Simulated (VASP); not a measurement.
# BaC (Cmcm) in VASP: single point with PBE

Aim: the single point of BaC with PBE.

Everything below comes from runs of VASP 6.6.1. Logs are shortened: lines on timing, memory, paths and dates and some standing lists are left out, and cuts for length are marked.

### 1 The cell of the first run

It takes space group Cmcm (No. 63, orthorhombic). Conventional cell: a = 4.570 Å, b = 10.761 Å, c = 3.577 Å, α = 90.00°, β = 90.00°, γ = 90.00°. Ba (site symmetry m2m) has 7 C at 3.02 to 3.23 Å and 8 Ba at 3.49 to 3.75 Å within 4.0 Å. Within 2.9 Å of C (site symmetry m2m) lie 2 C at 2.21 Å.

### 2 Single point, PBE (Si replaced by C, lengths x 0.936, strained)

Contents of INCAR:

```
  ALGO = Normal
  EDIFF = 1E-6
  ENCUT = 910
  GGA = PE
  GGA_COMPAT = F
  ISIF = 2
  ISMEAR = 0
  LASPH = T
  LCHARG = T
  LELF = T
  LREAL = F
  LVHAR = T
  LWAVE = F
  NBANDS = 22
  NELM = 120
  PREC = Accurate
  SIGMA = 0.1
```

Contents of KPOINTS:

```
k-points
0
Gamma
  10 10 12
```

Contents of POSCAR:

```
BaC
1.0
    2.2849077620     -5.3802565981      0.0000000000
    2.2849077620      5.3802565981      0.0000000000
    0.0000000000      0.0000000000      3.5765013195
Ba C
2 2
Direct
    0.1392764207      0.8607235793      0.2500000000
    0.8607235793      0.1392764207      0.7500000000
    0.4396467115      0.5603532885      0.2500000000
    0.5603532885      0.4396467115      0.7500000000
```

Potentials or basis: VASP PAW PBE potentials, release 64 (Ba_sv, C_h).

Run with:

```bash
$ cat potpaw_PBE.64/Ba_sv/POTCAR potpaw_PBE.64/C_h/POTCAR > POTCAR
$ mpirun -np 1 vasp_std > vasp.out
```

OUTCAR:

```text
EDIFF = 1E-6
   ENCUT = 910
   GGA = PE
   ISIF = 2
   ISMEAR = 0
   LASPH = T
   LREAL = F
   NELM = 120
   PREC = Accurate

 ion  position               nearest neighbor table
   1  0.139  0.861  0.250-   4 3.02   4 3.02   4 3.02   4 3.02   3 3.14   3 3.14   2 3.49   2 3.49
                             2 3.75   2 3.75   2 3.75   2 3.75
   2  0.861  0.139  0.750-   3 3.02   3 3.02   3 3.02   3 3.02   4 3.14   4 3.14   1 3.49   1 3.49
                             1 3.75   1 3.75   1 3.75   1 3.75
   3  0.440  0.560  0.250-   2 3.02   2 3.02   2 3.02   2 3.02   1 3.14   1 3.14
   4  0.560  0.440  0.750-   1 3.02   1 3.02   1 3.02   1 3.02   2 3.14   2 3.14

  LATTYP: Found a base centered orthorhombic cell.
 ALAT       =     4.5698155240
 B/A-ratio  =     2.3546931249
 C/A-ratio  =     0.7826358199

  Lattice vectors:

 A1 = (   2.2849077620,  -5.3802565981,   0.0000000000)
 A2 = (   2.2849077620,   5.3802565981,   0.0000000000)
 A3 = (   0.0000000000,   0.0000000000,   3.5765013195)

Analysis of symmetry for initial positions (statically):
=====================================================================
 Subroutine PRICEL returns:
 Original cell was already a primitive cell.

 Routine SETGRP: Setting up the symmetry group for a
 base centered orthorhombic supercell.

 Subroutine GETGRP returns: Found  8 space group operations
 (whereof  4 operations were pure point group operations)
 out of a pool of  8 trial point group operations.

The static configuration has the point symmetry C_2h.
 The point group associated with its full space group is D_2h.

Analysis of symmetry for dynamics (positions and initial velocities):
=====================================================================
 Subroutine PRICEL returns:
 Original cell was already a primitive cell.

 Routine SETGRP: Setting up the symmetry group for a
 base centered orthorhombic supercell.

 Subroutine GETGRP returns: Found  8 space group operations
 (whereof  4 operations were pure point group operations)
 out of a pool of  8 trial point group operations.

The dynamic configuration has the point symmetry C_2h.
 The point group associated with its full space group is D_2h.

 Subroutine INISYM returns: Found  8 space group operations
 (whereof  4 operations are pure point group operations),
 and found     1 'primitive' translations

----------------------------------------------------------------------------------------

                                     Primitive cell

  volume of cell :      87.9347

  direct lattice vectors                    reciprocal lattice vectors
     2.284907762 -5.380256598  0.000000000     0.218827214 -0.092932371  0.000000000
     2.284907762  5.380256598  0.000000000     0.218827214  0.092932371  0.000000000
     0.000000000  0.000000000  3.576501320     0.000000000  0.000000000  0.279602861

  length of vectors
     5.845336991  5.845336991  3.576501320     0.237743086  0.237743086  0.279602861

  position of ions in fractional coordinates (direct lattice)
     0.139276421  0.860723579  0.250000000
     0.860723579  0.139276421  0.750000000
     0.439646712  0.560353288  0.250000000
     0.560353288  0.439646712  0.750000000

  ion indices of the primitive-cell ions
   primitive index   ion index
                 1           1
                 2           2
                 3           3
                 4           4

----------------------------------------------------------------------------------------

 KPOINTS: k-points

Automatic generation of k-mesh.
 Grid dimensions read from file:
 generate k-points for:   10   10   12

 Generating k-lattice:

  Cartesian coordinates                     Fractional coordinates (reciprocal lattice)
     0.021882721 -0.009293237  0.000000000     0.100000000  0.000000000  0.000000000
     0.021882721  0.009293237  0.000000000     0.000000000  0.100000000  0.000000000
     0.000000000  0.000000000  0.023300238     0.000000000  0.000000000  0.083333333

  Length of vectors
     0.023774309  0.023774309  0.023300238

  Shift w.r.t. Gamma in fractional coordinates (k-lattice)
     0.000000000  0.000000000  0.000000000

 Subroutine IBZKPT returns following result:
 ===========================================

 Found    217 irreducible k-points:

 Following reciprocal coordinates:
            Coordinates               Weight
  0.000000  0.000000  0.000000      1.000000
  0.100000  0.000000  0.000000      4.000000
  0.200000  0.000000  0.000000      4.000000
  0.300000  0.000000  0.000000      4.000000
  0.400000  0.000000  0.000000      4.000000
  0.500000 -0.000000  0.000000      2.000000
[... 16 lines left out ...]
  0.300000  0.300000  0.000000      2.000000
  0.400000  0.300000  0.000000      4.000000
 [... further k-points ...]
   k-points           NKPTS =    217   k-points in BZ     NKDIM =    217   number of bands    NBANDS=     22
   number of dos      NEDOS =    301   number of ions     NIONS =      4
   total plane-waves  NPLWV = 129600
   dimension x,y,z NGX =    60 NGY =   60 NGZ =   36
   dimension x,y,z NGXF=   120 NGYF=  120 NGZF=   72
   ions per type =               2   2
   NGX,Y,Z   is equivalent  to a cutoff of  17.06, 17.06, 16.73 a.u.
   NGXF,Y,Z  is equivalent  to a cutoff of  34.13, 34.13, 33.47 a.u.
 SYSTEM =  unknown system
   PREC   = accura    normal or accurate (medium, high low for compatibility)
   ISTART =      0    job   : 0-new  1-cont  2-samecut
   ICHARG =      2    charge: 1-file 2-atom 10-const
   ISPIN  =      1    spin polarized calculation?
   LNONCOLLINEAR =      F non collinear calculations
   LSORBIT =      F    spin-orbit coupling
   LASPH  =      T    aspherical Exc in radial PAW
   ENCUT  =  910.0 eV  66.88 Ry    8.18 a.u.  14.38 14.38  8.80*2*pi/ulx,y,z
   NELM   =    120;   NELMIN=  2; NELMDL= -5     # of ELM steps
   EDIFF  = 0.1E-05   stopping-criterion for ELM
   LREAL  =      F    real-space projection
[... 7 lines left out ...]
   TEBEG  =    0.0;   TEEND  =   0.0 temperature during run
   PSTRESS=    0.0 pullay stress
   NELECT =      28.0000    total number of electrons
   NUPDOWN=      -1.0000    fix difference up-down
   EMIN   =  10.00;   EMAX   =-10.00  energy-range for DOS
   EFERMI =   0.00;   METHOD = LEGACY
   ISMEAR =     0;   SIGMA  =   0.10  broadening in eV -4-tet -1-fermi 0-gaus
   EFERMI_NEDOS =   21; number of points for ismear=-14 and -15
   IALGO  =     38    algorithm
   IMIX   =      4    mixing-type and parameters
     AMIX     =   0.40;   BMIX     =  1.00
     AMIX_MAG =   1.60;   BMIX_MAG =  1.00
  volume/ion in A,a.u.               =      21.98       148.35
  Fermi-wavevector in a.u.,A,eV,Ry     =   1.117912  2.112547 17.003562  1.249727
  Thomas-Fermi vector in A             =   2.254538
   LORBIT       =      0    0 simple, 1 ext, 2 COOP (PROOUT), +10 PAW based schemes
   GGA     = PE    functional components
   LHFCALC =     F    Hartree Fock is set to
   AEXX    =    0.0000 exact exchange contribution
   IVDW    =     0    specifies the selected vdW correction
   LEPSILON=     F    determine dielectric tensor
   LRPA    =     F    only Hartree local field effects (RPA)
 non-spin polarized calculation
 Gauss-broadening in eV      SIGMA  =   0.10
  energy-cutoff  :      910.00
  volume of cell :       87.93
 maximum number of plane-waves:      5522
 NGX is ok and might be reduce to    60
   NGX = 29   NGY = 29   NGZ = 17

 number of electron      28.0000000 magnetization

 Free energy of the ion-electron system (eV)
  ---------------------------------------------------
  ext. energy  EPLUGINS =         0.00000000
  ---------------------------------------------------
  free energy    TOTEN  =       -17.42636944 eV

  energy without entropy =      -17.42169593  energy(sigma->0) =      -17.42403268

 E-fermi :   4.2970     XC(G=0):  -9.8793

 val. band max:        4.2941514689   @ k =  -0.2000   0.2000   0.3333
 cond. band min:       4.3323420658   @ k =  -0.3000   0.1000   0.0000
 fundamental gap:      0.0381905969
 Fermi energy:         4.2970121206

 k-point     1 :       0.0000    0.0000    0.0000
  band No.  band energies     occupation
      1     -24.0994      2.00000
      2     -23.6495      2.00000
      3     -10.3213      2.00000
      4      -9.2300      2.00000
      5      -8.8780      2.00000
      6      -8.7469      2.00000
[... 14 lines left out ...]
     21       7.7758      0.00000
     22       8.5350      0.00000

 k-point     2 :       0.1000    0.0000    0.0000
  band No.  band energies     occupation
      1     -24.0901      2.00000
      2     -23.6568      2.00000
      3     -10.2970      2.00000
      4      -9.2976      2.00000
      5      -8.9840      2.00000
      6      -8.7330      2.00000
[... 14 lines left out ...]
     21       7.8556      0.00000
     22       8.4571      0.00000

 k-point     3 :       0.2000    0.0000    0.0000
  band No.  band energies     occupation
      1     -24.0640      2.00000
      2     -23.6778      2.00000
      3     -10.2416      2.00000
      4      -9.5242      2.00000
      5      -9.1175      2.00000
      6      -8.6941      2.00000
[... 14 lines left out ...]
     21       7.9631      0.00000
     22       8.4102      0.00000

 k-point     4 :       0.3000    0.0000    0.0000
  band No.  band energies     occupation
      1     -24.0271      2.00000
      2     -23.7084      2.00000
      3     -10.1959      2.00000
      4      -9.8184      2.00000
      5      -9.1185      2.00000
      6      -8.6392      2.00000
[... 14 lines left out ...]
     21       7.9600      0.00000
     22       8.3006      0.00000

 k-point     5 :       0.4000    0.0000    0.0000
  band No.  band energies     occupation
      1     -23.9908      2.00000
      2     -23.7395      2.00000
      3     -10.1794      2.00000
      4     -10.0361      2.00000
      5      -9.0235      2.00000
      6      -8.5854      2.00000
[... 14 lines left out ...]
     21       8.0508      0.00000
     22       8.1920      0.00000

 k-point     6 :       0.5000   -0.0000    0.0000
  band No.  band energies     occupation
      1     -23.9743      2.00000
      2     -23.7540      2.00000
      3     -10.1739      2.00000
      4     -10.1184      2.00000
      5      -8.9544      2.00000
      6      -8.5609      2.00000
[... 14 lines left out ...]
     21       8.2549      0.00000
     22       8.3363      0.00000

 k-point     7 :       0.1000    0.1000    0.0000
  band No.  band energies     occupation
      1     -24.0733      2.00000
      2     -23.6674      2.00000
      3     -10.2651      2.00000
      4      -9.3837      2.00000
      5      -9.2748      2.00000
      6      -8.7072      2.00000
[... 324 lines left out ...]
      6      -8.5960      2.00000
[... 14 lines left out ...]
     21       8.3227      0.00000
     22       8.4288      0.00000

 k-point    21 :      -0.3000    0.2000    0.0000
  band No.  band energies     occupation
      1     -24.0316      2.00000
      2     -23.7216      2.00000
      3     -10.1526      2.00000
      4      -9.4815      2.00000
      5      -8.7928      2.00000
      6      -8.6508      2.00000
[... 14 lines left out ...]
     21       8.1437      0.00000
     22       8.4723      0.00000

 k-point    22 :      -0.2000    0.2000    0.0000
  band No.  band energies     occupation
      1     -24.0587      2.00000
      2     -23.6949      2.00000
      3     -10.2057      2.00000
      4      -9.3617      2.00000
      5      -8.7270      2.00000
      6      -8.6898      2.00000
[... 14 lines left out ...]
     21       8.0293      0.00000
     22       8.4280      0.00000

 k-point    23 :       0.3000    0.3000    0.0000
  band No.  band energies     occupation
      1     -23.9418      2.00000
      2     -23.7912      2.00000
      3     -10.4169      2.00000
      4      -9.4707      2.00000
      5      -9.3634      2.00000
      6      -8.5156      2.00000
[... 14 lines left out ...]
     21       8.0879      0.00000
     22       8.1522      0.00000

 k-point    24 :       0.4000    0.3000    0.0000
  band No.  band energies     occupation
      1     -23.9225      2.00000
      2     -23.8190      2.00000
      3     -10.3389      2.00000
      4      -9.4611      2.00000
      5      -9.1940      2.00000
      6      -8.4910      2.00000
[... 14 lines left out ...]
     21       8.2217      0.00000
     22       8.6021      0.00000

 [... further k-points ...]

------------------------ aborting loop because EDIFF is reached ----------------------------------------

  FORCE on cell =-STRESS in cart. coord.  units (eV):
  Direction    XX          YY          ZZ          XY          YZ          ZX
  --------------------------------------------------------------------------------------
  -------------------------------------------------------------------------------------
  Total       -4.5233205     -1.8179852     -1.1565622      0.0000000      0.0000000      0.0000000
  in kB      -82.4153102    -33.1238547    -21.0726674      0.0000000      0.0000000      0.0000000
  external PRESSURE =     -45.5372775 kB  Pullay stress =       0.0000000 kB

 VOLUME and BASIS-vectors are now :
 -----------------------------------------------------------------------------
  energy-cutoff  :      910.00
  volume of cell :       87.93
      direct lattice vectors                 reciprocal lattice vectors
     2.284907762 -5.380256598  0.000000000     0.218827214 -0.092932371  0.000000000
     2.284907762  5.380256598  0.000000000     0.218827214  0.092932371  0.000000000
     0.000000000  0.000000000  3.576501320     0.000000000  0.000000000  0.279602861

 POSITION                                       TOTAL-FORCE (eV/Angst)
 -----------------------------------------------------------------------------------
      2.28491      3.88157      0.89413         0.000000      0.247238     -0.000000
      2.28491     -3.88157      2.68238         0.000000     -0.247238      0.000000
      2.28491      0.64943      0.89413         0.000000     -1.584823      0.000000
      2.28491     -0.64943      2.68238         0.000000      1.584823     -0.000000
 -----------------------------------------------------------------------------------
    total drift:                                0.000000      0.000000      0.000000

  FREE ENERGIE OF THE ION-ELECTRON SYSTEM (eV)
  ---------------------------------------------------
  free  energy   TOTEN  =       -17.4263694386 eV

  energy  without entropy=      -17.4216959263  energy(sigma->0) =      -17.42403268
```

Run time: 11 min. Hardware: 1 thread of Intel Xeon 6975P-C (Granite Rapids), shared host; peak memory 0.98 GiB.

Results:

```
Free energy            : -17.4264 eV
Pressure               : -4.6 GPa
Largest force          : 1.585 eV/Å
Band gap on the k mesh : zero (bands 14 and 15 overlap by 0.44 eV)
```

Forces in eV/Å, atoms in the order of the input:
```
Ba   0.000  0.247  0.000
Ba   0.000 -0.247  0.000
C    0.000 -1.585  0.000
C    0.000  1.585  0.000
```

Levels at points of the mesh, in eV from the Fermi level:
| k point | band 11 | band 12 | band 13 | band 14 | band 15 | band 16 | band 17 | band 18 |
| --- | --- | --- | --- | --- | --- | --- | --- | --- |
| (0.00, 0.00, 0.00) | -1.93 | -1.60 | -1.37 | -0.76 | 0.85 | 1.13 | 1.65 | 2.91 |
| (0.50, 0.00, 0.00) | -2.46 | -2.06 | -1.50 | -1.14 | 0.88 | 1.24 | 1.95 | 2.69 |
| (0.50, 0.50, 0.00) | -2.03 | -1.79 | -1.72 | -0.34 | -0.25 | 1.09 | 1.17 | 2.57 |
| (0.00, 0.00, 0.50) | -2.58 | -2.58 | -2.21 | -2.21 | 0.44 | 0.44 | 3.67 | 3.67 |
| (0.50, 0.00, 0.50) | -2.49 | -2.49 | -1.01 | -1.01 | 1.12 | 1.12 | 2.84 | 2.84 |
| (0.50, 0.50, 0.50) | -2.71 | -2.71 | -1.70 | -1.70 | 0.72 | 0.72 | 1.52 | 1.52 |

Caveat: the cell differs from its parent crystal (Si replaced by C, lengths x 0.936, strained); the stress differs along the axes, from -8 to -2 GPa; spin-orbit coupling is left out, which moves the levels of the heavy elements; forces of over 1 eV/Å act on the atoms, so gaps and moduli don't describe the material at rest.

The gap in the log of VASP goes by the Fermi energy; the results here count the filled bands.